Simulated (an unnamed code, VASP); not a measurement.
# WSe2: VASP beside the unnamed code

One calculation is typed for both programs; each brings its own data sets. How far apart do they land? Of the first pair: The structure shown is the start of the unnamed-code relaxation below; VASP solves that cell, so the two are compared at the walk's first step.

Main program and level: unnamed code; plane waves, with VASP 6.6.1 beside it; RPBE with D3(BJ).

### Step 1. The structure

The cell holds 6 atoms: 4 Se and 2 W. Cell: a = 3.290 Å, b = 3.290 Å, c = 25.831 Å, α = 90.0°, β = 90.0°, γ = 120.0°. It derives from WSe2. Vacuum lies along c.

### Step 2. The unnamed code: relaxation, RPBE with D3(BJ)

The unnamed code runs on its default PAW (the set named soft_2) files.

The two programs are compared at the cell with which this relaxation starts, whose forces are those of its first step.

Input file input.yaml:

```yaml
crystal:
  lattice:
    - [3.29, 0.0, 0.0]
    - [-1.645, 2.849223578, 0.0]
    - [0.0, 0.0, 25.83126]
  atoms:
    - { symbol: Se, position: [0.333333333, 0.666666667, 0.690297725] }
    - { symbol: W, position: [0.666666667, 0.333333333, 0.625526204] }
    - { symbol: Se, position: [0.333333333, 0.666666667, 0.560754683] }
    - { symbol: Se, position: [0.666666667, 0.333333333, 0.439245317] }
    - { symbol: W, position: [0.333333333, 0.666666667, 0.374473796] }
    - { symbol: Se, position: [0.666666667, 0.333333333, 0.309702275] }
kpoints:
  mp_grid: { grid: [12, 12, 1] }
scf:
  occupations: { method: fermi_dirac, width: 0.02 }
  n_extra_bands: 8
hamiltonian:
  xc: rpbe
  pseudopotentials: { kind: paw }
  dispersion: d3bj
output:
  forces: true
  write_potential: true
  volumetric_format: []
relax:
  f_tol: 0.01
  max_steps: 40
  cell: { fix: [c, alpha, beta] }
```

The run is started by

```bash
$ dft run input.yaml --threads 4 --pin off --max-ram 8192MiB --backend cpu --events-out ev --progress --plain --runs-dir out
```

Numbers of over 12 decimals in the logs are rounded to 6 here.

Log:

```text
scf.n_extra_bands = 8 over 46 filled bands (N_el = 92.0): the run solves 54 bands
Engine: dft, aarch64-unknown-linux-gnu
Pseudopotentials: kind: paw
Pseudopotential: Se, paw, valence charge 16, recommended cutoff 420 eV (normal), Se.paw
Pseudopotential: W, paw, valence charge 14, recommended cutoff 420 eV (normal), W.paw
Functional definition: RPBE
  parameter kappa = 0.804
  parameter beta = 0.066725
  exchange = rpbe_x(kappa = kappa, mu = beta*pi^2/3)
  correlation = pbe_c(beta = beta)
Crystal: 6 atoms, lattice volume = 242.141 Å³
Basis set: ecut = 420 eV, 4827 PW (Γ), exchange–correlation on 48×48×360 points (8 copies of the dense FFT grid, shifted against one another)
Bands: 54, of which v1, the nominal top of the filled ones, is band 46 counted from 1 (45 counted from 0)
Symmetry: 12 space group operations
Space group: P-3m1 (ITA 164), of the structure as read, at distance tolerance 6.2e-5 Å
k-points: 19 of 144
Non-local potential: Se, projectors of the file, l = 0: 2, l = 1: 2, l = 2: 3, l = 3: 1
Non-local potential: W, projectors of the file, l = 0: 3, l = 1: 2, l = 2: 2, l = 3: 1
PAW form: soft (Blöchl's): semilocal exchange-correlation on the pseudo side does not see the compensation charge
PAW frozen core: Se, regenerated for the run's functional, and the local potential with it (the file was generated under x = pbe(κ = 0.804, μ = 0.219515), c = pbe(β = 0.066725))
PAW frozen core: W, regenerated for the run's functional, and the local potential with it (the file was generated under x = pbe(κ = 0.804, μ = 0.219515), c = pbe(β = 0.066725))
PAW one-centre angular grid: Se, 590 points (default); XC on 64 Gauss nodes
PAW one-centre angular grid: W, 590 points (default); XC on 64 Gauss nodes
Initial density: superposition of atomic densities (neutral atoms: chi_scale 0, normalization atom), corrected by the library's trained network
Initial wavefunctions: pseudopotential atomic-orbital guess
Functional: x = rpbe, c = pbe(β = 0.066725)
SCF iter   1: F=—  HF=-42712.564907 eV  |F-HF|=—  |Δ(HF+E_count)|=         —  Δρ=3.57e-3  dr2=6.20e-2  ethr=1.77e-3  ⟨swp⟩=9.6  Hψ=4196  notcnv=0  defer=1
preconditioner: auto → Resta (q_TF=auto, 2.322 Å⁻¹)  ε∞=3.9  [insulator: Δε(μ)=1.360 eV  Ē_g=8.360 eV  σ=0.020 eV  W_gap=1.00  n_scr=48 (ndim 8)  ℏωp=14.3 eV  f_vac=0.499  D(μ)=0.00/eV (n_scr^D=0)  ε∞_Penn≈3.9  vacuum switching on, ρ_ref=5.1e-3 e/Å³]
SCF iter   2: F=—  HF=-42712.571157 eV  |F-HF|=—  |Δ(HF+E_count)|=   6.25e-3  Δρ=2.15e-3  dr2=2.46e-2  ethr=6.74e-5  ⟨swp⟩=3.0  Hψ=1691  notcnv=0  defer=47
SCF iter   3: F=—  HF=-42712.571665 eV  |F-HF|=—  |Δ(HF+E_count)|=   5.09e-4  Δρ=1.43e-3  dr2=2.22e-3  ethr=2.68e-5  ⟨swp⟩=2.1  Hψ=1268  notcnv=0  defer=47
SCF iter   4: F=—  HF=-42712.574447 eV  |F-HF|=—  |Δ(HF+E_count)|=   2.78e-3  Δρ=3.02e-4  dr2=2.73e-4  ethr=2.42e-6  ⟨swp⟩=3.4  Hψ=1862  notcnv=0  defer=47
SCF iter   5: F=—  HF=-42712.574598 eV  |F-HF|=—  |Δ(HF+E_count)|=   1.51e-4  Δρ=9.42e-5  dr2=3.72e-5  ethr=2.97e-7  ⟨swp⟩=2.2  Hψ=1315  notcnv=0  defer=47
SCF iter   6: F=—  HF=-42712.574487 eV  |F-HF|=—  |Δ(HF+E_count)|=   1.11e-4  Δρ=4.00e-5  dr2=8.96e-6  ethr=4.05e-8  ⟨swp⟩=2.0  Hψ=1746  notcnv=0  defer=47
SCF iter   7: F=—  HF=-42712.574491 eV  |F-HF|=—  |Δ(HF+E_count)|=   4.13e-6  Δρ=1.40e-5  dr2=1.18e-6  ethr=9.73e-9  ⟨swp⟩=2.1  Hψ=1309  notcnv=0  defer=47
SCF iter   8: F=-42712.574492 eV  HF=-42712.574492 eV  |F-HF|=3.15e-8  |Δ(HF+E_count)|=   7.84e-7  Δρ=4.06e-6  dr2=6.56e-8  ethr=1.09e-10  ⟨swp⟩=9.3  Hψ=8223  notcnv=0
SCF 1 converged in 8 iterations: F = -42712.574492 eV  dr2 = 6.56e-8
  greatest PAW one-centre occupation: 1.000 electrons in one spin orbital (limit 2), on the Se atom at site 3 (counted from 0), in its partial waves of l = 2
relax step   1: F+E_penalty+E_count = -42712.57449186 eV  Δ(F+E_penalty+E_count) = +0.000e0 eV  max|allowed force component| = 6.522e-1 eV/Å  Δτ_max = 0.0000 Å  P = -7.165 GPa  Ω = 242.141 Å³  fix = [c, alpha, beta]  reactions: c -3.895 GPa  (8 SCF iters, dr2 threshold 1.00e-7 eV, accepted)
[...]
relax step   6: F+E_penalty+E_count = -42713.72779998 eV  Δ(F+E_penalty+E_count) = -4.071e-4 eV  max|allowed force component| = 9.028e-4 eV/Å  Δτ_max = 0.0085 Å  P = -0.007 GPa  Ω = 211.534 Å³  energy of the carried Pulay correction = +3.005e-3 eV  fix = [c, alpha, beta]  reactions: c -0.023 GPa  (7 SCF iters, dr2 threshold 1.14e-7 eV, accepted)
[...]
relax step   7: F+E_penalty+E_count = -42713.72497677 eV  Δ(F+E_penalty+E_count) = +2.823e-3 eV  max|allowed force component| = 6.951e-4 eV/Å  Δτ_max = 0.0000 Å  P = -0.009 GPa  Ω = 211.534 Å³  fix = [c, alpha, beta]  reactions: c -0.021 GPa  stress off target by 2.89e-3 GPa on what of the cell is left free  SCF on the basis re-selected at this cell (its energy is not comparable with the rows above)  (8 SCF iters)
basis re-selected at this cell: Δ(F+E_penalty+E_count) = +2.823e-3 eV, ΔP = -0.002 GPa vs the last step (what re-selecting the basis moved, of the pressure what is left beyond the Pulay correction that the steps carried, after the strain that the cell walked since its last selection, with what the two solves' SCF thresholds leave and, on support functions, any second-order correction that the steps lacked; it is no m [...]
SCF converged after 8 iterations
Free energy (F): -42713.724977 eV
Harris-Foulkes:  -42713.724977 eV  (|F-HF|=2.47e-10)
Internal energy: -42713.724977 eV  (E = F + TS)
E sigma→0 (E₀):  -42713.724977 eV
Fermi energy:    6.083069 eV
--- Per-component energies (eV) ---
  E_band       = -2370.152611
  E_kinetic    = 1400.154709
  E_local      = -134664.780636  (includes V_loc(G=0)·N_el)
  E_nonlocal   = -2388.129215
  E_hartree    = 66765.955611
  E_xc         = -962.721919
  E_vxc        = -884.487203  (∫ρ·V_xc dr)
  E_paw        = -24817.350843  (= ΣΔE_a)
  E_vpaw       = 635.181343  (= ΣTr[D̂ρ^β])
  E_aug_tail   = -0.002394  (compensation charges beyond the density's cutoff)
  E_ewald      = 51971.240765
  E_disp       = -16.957511  (pairwise vdW)
  E_core_change = -1.133545  (= ΣΔE_core)
  E_smearing   = -0.000000  (= −TS)
  E_closure    = -0.000000  (closes the sum)
  Σ components = -42713.724977   (vs F -42713.724977, Δ=0.00e0)
--- Forces (eV/Å), atoms counted from 1 ---
  atom   1  Se     0.00000000    -0.00000000    -0.00062216
  atom   2  W      0.00000000     0.00000000    -0.00069512
  atom   3  Se     0.00000000    -0.00000000     0.00021583
  atom   4  Se     0.00000000     0.00000000    -0.00021583
  atom   5  W      0.00000000    -0.00000000     0.00069512
  atom   6  Se     0.00000000     0.00000000     0.00062216
  max |Σ_I F_I| component: 4.63e-18 eV/Å
--- Stress (GPa, compression-positive) ---
       -0.002890       0.000000      -0.000000
        0.000000      -0.002890      -0.000000
        0.000000      -0.000000      -0.021030
  P = ⅓ Tr σ = -0.0089 GPa (-0.089 kbar)
--- Band table (eV; the first three rows and the last of 19) ---
  k-point 0: bands = [... 42 lower, 4.6087, 4.7258, 4.7258, 5.7911, 8.6270, 8.6270, 9.0075, 9.0075, ... 4 higher]
  k-point 1: bands = [... 42 lower, 4.4059, 4.4996, 4.5706, 5.5566, 8.4034, 8.4823, 8.5500, 8.6611, ... 4 higher]
  k-point 2: bands = [... 42 lower, 3.9864, 4.0224, 4.1027, 4.7931, 7.5089, 7.8210, 8.1083, 8.3868, ... 4 higher]
  k-point 18: bands = [... 42 lower, 2.7315, 2.7315, 4.9567, 5.4071, 7.0612, 7.8770, 7.8770, 8.3354, ... 4 higher]
--- Relaxed structure (6 steps of the walk, 6 accepted, 1 SCFs on fresh bases) ---
  F+E_penalty+E_count = -42713.72497677 eV   max|allowed force component| = 6.951e-4 eV/Å   (the final SCF, on the basis selected at the relaxed cell)
  cell:  # Å, volume = 211.5336 Å³
    - [3.075046, 0, 0]
    - [-1.537523, 2.663068, 0]
    - [0, 0, 25.83126]
  atoms:
    - { symbol: Se, position: [0.333333, 0.666667, 0.680344] }
    - { symbol: W, position: [0.666667, 0.333333, 0.613710] }
    - { symbol: Se, position: [0.333333, 0.666667, 0.546928] }
    - { symbol: Se, position: [0.666667, 0.333333, 0.453072] }
    - { symbol: W, position: [0.333333, 0.666667, 0.386290] }
    - { symbol: Se, position: [0.666667, 0.333333, 0.319656] }
```

It took 23 s on 4 threads of Arm Neoverse V2, shared host; peak memory 0.75 GiB.

Reading the cycles: dr2 is the Hartree energy of the density residual (eV), the measure of convergence; HF is the Harris–Foulkes estimate of the energy, which meets the free energy F at convergence.

### Step 3. VASP: single point, RPBE with D3(BJ), start cell, pair 1

The same cell, functional, mesh and smearing now go to VASP, with its own data sets.

Lines of VASP's logs that name or quote its potential files are left out.

Input file INCAR:

```
SYSTEM = WSe2
PREC = Accurate
ENCUT = 520
EDIFF = 1E-06
NELM = 120
ISMEAR = -1
SIGMA = 0.02
LREAL = .FALSE.
ALGO = Normal
GGA = RP
IVDW = 12
NBANDS = 24
LASPH = .TRUE.
LORBIT = 11
LWAVE = .FALSE.
LCHARG = .FALSE.
ISIF = 2
GGA_COMPAT = .FALSE.
EFERMI = MIDGAP
KPAR = 2
```

Input file POSCAR:

```
WSe2
1.0
    3.2900000000      0.0000000000      0.0000000000
   -1.6450000000      2.8492240000      0.0000000000
    0.0000000000      0.0000000000     25.8312600000
Se W
4 2
Direct
    0.3333332163      0.6666664327      0.6902977245
    0.3333332163      0.6666664327      0.5607546825
    0.6666666082      0.3333332163      0.4392453175
    0.6666666082      0.3333332163      0.3097022755
    0.6666666082      0.3333332163      0.6255262035
    0.3333332163      0.6666664327      0.3744737965
```

Input file KPOINTS:

```
Automatic mesh
0
Gamma
12 12 1
0 0 0
```

PAW data sets: Se and W (PBE family, release 64).

The run is started by

```bash
$ mpirun -np 2 vasp_std
```

Log:

```text
[banner, memory and clock lines left out]
running    2 mpi-ranks, on    1 nodes
 distrk:  each k-point on    1 cores,    2 groups
 distr:  one band on    1 cores,    1 groups

 POSCAR found type information on POSCAR SeW
 POSCAR found :  2 types and       6 ions
|                                                                             |
|               ----> ADVICE to this user running VASP <----                  |
|                                                                             |
|     You enforced a specific xc type in the INCAR file but a different       |
|     [... a line on the potential file left out ...]
|     I HOPE YOU KNOW WHAT YOU ARE DOING!                                     |
|                                                                             |

 LDA part: xc-table for (Slater+PW92), standard interpolation
 POSCAR, INCAR and KPOINTS ok, starting setup
 FFT: planning ... GRIDC
 FFT: planning ... GRID_SOFT
 FFT: planning ... GRID
 WAVECAR not read
 entering main loop
       N       E                     dE             d eps       ncg     rms          rms(c)
DAV:   1     0.250773882303E+03    0.25077E+03   -0.13694E+04   912   0.119E+03
DAV:   2    -0.169663804687E+02   -0.26774E+03   -0.26118E+03  1400   0.236E+02
DAV:   3    -0.420541005463E+02   -0.25088E+02   -0.24897E+02  1200   0.779E+01
DAV:   4    -0.426660939863E+02   -0.61199E+00   -0.60883E+00  1272   0.140E+01
DAV:   5    -0.426853146493E+02   -0.19221E-01   -0.19207E-01  1224   0.217E+00    0.300E+01
DAV:   6    -0.411665039859E+02    0.15188E+01   -0.79180E+00  1368   0.134E+01    0.119E+01
DAV:   7    -0.409306104625E+02    0.23589E+00   -0.41577E+00  1232   0.105E+01    0.745E+00
DAV:   8    -0.407469639643E+02    0.18365E+00   -0.59851E-01  1272   0.464E+00    0.710E-01
DAV:   9    -0.407446304782E+02    0.23335E-02   -0.69142E-02  1264   0.136E+00    0.351E-01
DAV:  10    -0.407426068890E+02    0.20236E-02   -0.88308E-03  1288   0.528E-01    0.261E-01
DAV:  11    -0.407418169931E+02    0.78990E-03   -0.13024E-03  1128   0.202E-01    0.109E-01
DAV:  12    -0.407412532532E+02    0.56374E-03   -0.88904E-04  1208   0.146E-01    0.382E-02
DAV:  13    -0.407411669127E+02    0.86341E-04   -0.13146E-04  1296   0.577E-02    0.150E-02
DAV:  14    -0.407412472650E+02   -0.80352E-04   -0.55794E-05  1064   0.358E-02    0.163E-02
DAV:  15    -0.407413222910E+02   -0.75026E-04   -0.31194E-05  1112   0.185E-02    0.861E-03
DAV:  16    -0.407413548842E+02   -0.32593E-04   -0.14709E-05  1192   0.131E-02    0.310E-03
DAV:  17    -0.407413640398E+02   -0.91556E-05   -0.63346E-06  1000   0.679E-03    0.343E-03
DAV:  18    -0.407413854387E+02   -0.21399E-04   -0.19384E-06   840   0.480E-03    0.188E-03
DAV:  19    -0.407414053943E+02   -0.19956E-04   -0.10029E-06   816   0.317E-03    0.144E-03
DAV:  20    -0.407414169932E+02   -0.11599E-04   -0.67793E-07   840   0.216E-03    0.133E-03
DAV:  21    -0.407414250752E+02   -0.80820E-05   -0.61771E-07   816   0.179E-03    0.903E-04
DAV:  22    -0.407414261132E+02   -0.10381E-05   -0.51836E-08   720   0.762E-04    0.444E-04
DAV:  23    -0.407414266568E+02   -0.54352E-06   -0.50044E-08   656   0.605E-04
   1 F= -.54613796E+02 E0= -.54613796E+02  d E =-.629393E-16
```

Hardware: 2 MPI ranks of AMD EPYC 7R43 (Zen 3), shared host.

Parts of OUTCAR (step 3):

```text
ion  position               nearest neighbor table
   1  0.333  0.667  0.690-   5 2.53   5 2.53   5 2.53
   2  0.333  0.667  0.561-   5 2.53   5 2.53   5 2.53
   3  0.667  0.333  0.439-   6 2.53   6 2.53   6 2.53
   4  0.667  0.333  0.310-   6 2.53   6 2.53   6 2.53
   5  0.667  0.333  0.626-   1 2.53   2 2.53   1 2.53   2 2.53   1 2.53   2 2.53
   6  0.333  0.667  0.374-   4 2.53   3 2.53   4 2.53   3 2.53   4 2.53   3 2.53

  LATTYP: Found a hexagonal cell.
 ALAT       =     3.2900000000
 C/A-ratio  =     7.8514468085

 Subroutine GETGRP returns: Found 12 space group operations
 (whereof 12 operations were pure point group operations)

The static configuration has the point symmetry D_3d.

 Found     19 irreducible k-points:

   k-points           NKPTS =     19   k-points in BZ     NKDIM =     19   number of bands    NBANDS=     24

   dimension x,y,z NGX =    24 NGY =   24 NGZ =  192
   dimension x,y,z NGXF=    48 NGYF=   48 NGZF=  384

   ENCUT  =  520.0 eV  38.22 Ry    6.18 a.u.   6.12  6.12 48.03*2*pi/ulx,y,z

   NELECT =      36.0000    total number of electrons

 k-points in reciprocal lattice and weights: Automatic mesh
   0.00000000  0.00000000  0.00000000       0.007
   0.08333333  0.00000000  0.00000000       0.042
   0.16666667  0.00000000  0.00000000       0.042
   0.25000000  0.00000000  0.00000000       0.042
   0.33333333  0.00000000  0.00000000       0.042
   0.41666667  0.00000000  0.00000000       0.042
   0.50000000  0.00000000  0.00000000       0.021
   0.08333333  0.08333333  0.00000000       0.042
   0.16666667  0.08333333  0.00000000       0.083
[...]
0.33333333  0.25000000  0.00000000       0.083
   0.33333333  0.33333333  0.00000000       0.014

 average (electrostatic) potential at core
       1 -58.3088       2 -58.3253       3 -58.3253       4 -58.3088       5 -45.7770
       6 -45.7770

 E-fermi :   0.8826

 k-point     1 :       0.0000    0.0000    0.0000
  band No.  band energies     occupation
    ...
     14      -1.1536      2.00000
     15      -1.1265      2.00000
     16      -1.1265      2.00000
     17      -0.4613      2.00000
     18       0.1898      2.00000
     19       3.0366      0.00000
     20       3.0366      0.00000
     21       3.0740      0.00000
     22       3.0740      0.00000
     23       3.1954      0.00000
    ...

 k-point     2 :       0.0833    0.0000    0.0000
  band No.  band energies     occupation
    ...
     14      -1.3028      2.00000
     15      -1.1656      2.00000
     16      -0.9874      2.00000
     17      -0.4654      2.00000
     18       0.0726      2.00000
     19       2.8035      0.00000
     20       2.8278      0.00000
     21       2.8373      0.00000
     22       2.9175      0.00000
     23       3.0239      0.00000
    ...

 k-point     3 :       0.1667    0.0000    0.0000
  band No.  band energies     occupation
    ...
     14      -1.7157      2.00000
     15      -1.3904      2.00000
     16      -1.0617      2.00000
     17      -0.5742      2.00000
     18      -0.3326      2.00000
     19       2.1403      0.00000
     20       2.4045      0.00000
     21       2.6170      0.00000
     22       2.7153      0.00000
     23       2.8507      0.00000
    ...

 Edisp (eV)  -13.87237

  Total     -13.68596   -13.68597    -6.27253     0.00000    -0.00000     0.00000
  in kB     -90.55614   -90.55617   -41.50352     0.00000    -0.00000     0.00000
  external pressure =      -74.21 kB  Pullay stress =        0.00 kB

  energy-cutoff  :      520.00
  volume of cell :      242.14
      direct lattice vectors                 reciprocal lattice vectors
     3.290000000  0.000000000  0.000000000     0.303951368  0.175486378  0.000000000
    -1.645000000  2.849224000  0.000000000     0.000000000  0.350972756  0.000000000
     0.000000000  0.000000000 25.831260000     0.000000000  0.000000000  0.038712784

 POSITION                                       TOTAL-FORCE (eV/Angst)
 -----------------------------------------------------------------------------------
     -0.00000      1.89948     17.83126         0.000000     -0.000000     -0.705991
     -0.00000      1.89948     14.48500        -0.000000     -0.000000      0.357176
      1.64500      0.94974     11.34626         0.000000      0.000000     -0.357176
      1.64500      0.94974      8.00000         0.000000      0.000000      0.705991
      1.64500      0.94974     16.15813         0.000000     -0.000000     -0.063875
     -0.00000      1.89948      9.67313        -0.000000      0.000000      0.063875
 -----------------------------------------------------------------------------------
    total drift:                               -0.000000      0.000734     -0.000000

  FREE ENERGIE OF THE ION-ELECTRON SYSTEM (eV)
  ---------------------------------------------------
  free  energy   TOTEN  =       -54.6137963640 eV

  energy  without entropy=      -54.6137963640  energy(sigma->0) =      -54.61379636

 total charge
# of ion       s       p       d       tot
------------------------------------------
    1        1.473   2.360   0.069   3.902
    2        1.475   2.360   0.070   3.906
    3        1.475   2.360   0.070   3.906
    4        1.473   2.360   0.069   3.902
    5        0.542   0.628   4.160   5.330
    6        0.542   0.628   4.160   5.330
--------------------------------------------------
tot          6.982  10.697   8.598  26.277

[... 3 further parts left out ...]
```

This run has no spin polarisation, so a moment on W, if there is one, isn't seen.

[end of part 1 of 2]

[Lines on the potential files, build, host, timing and source positions are cut from VASP's logs without a mark.]

[Logs are printed without paths, hosts, clocks, repeated set-up lines and the standing remarks that a program may print on its own settings, such as how far it seeks lower states.]

[Hosts, paths, dates, database ids (printed as entryN), source tags and the programs' standing remarks are cut or masked in the printed files.]

[VASP runs that did not converge can be left out without a line of their own.]
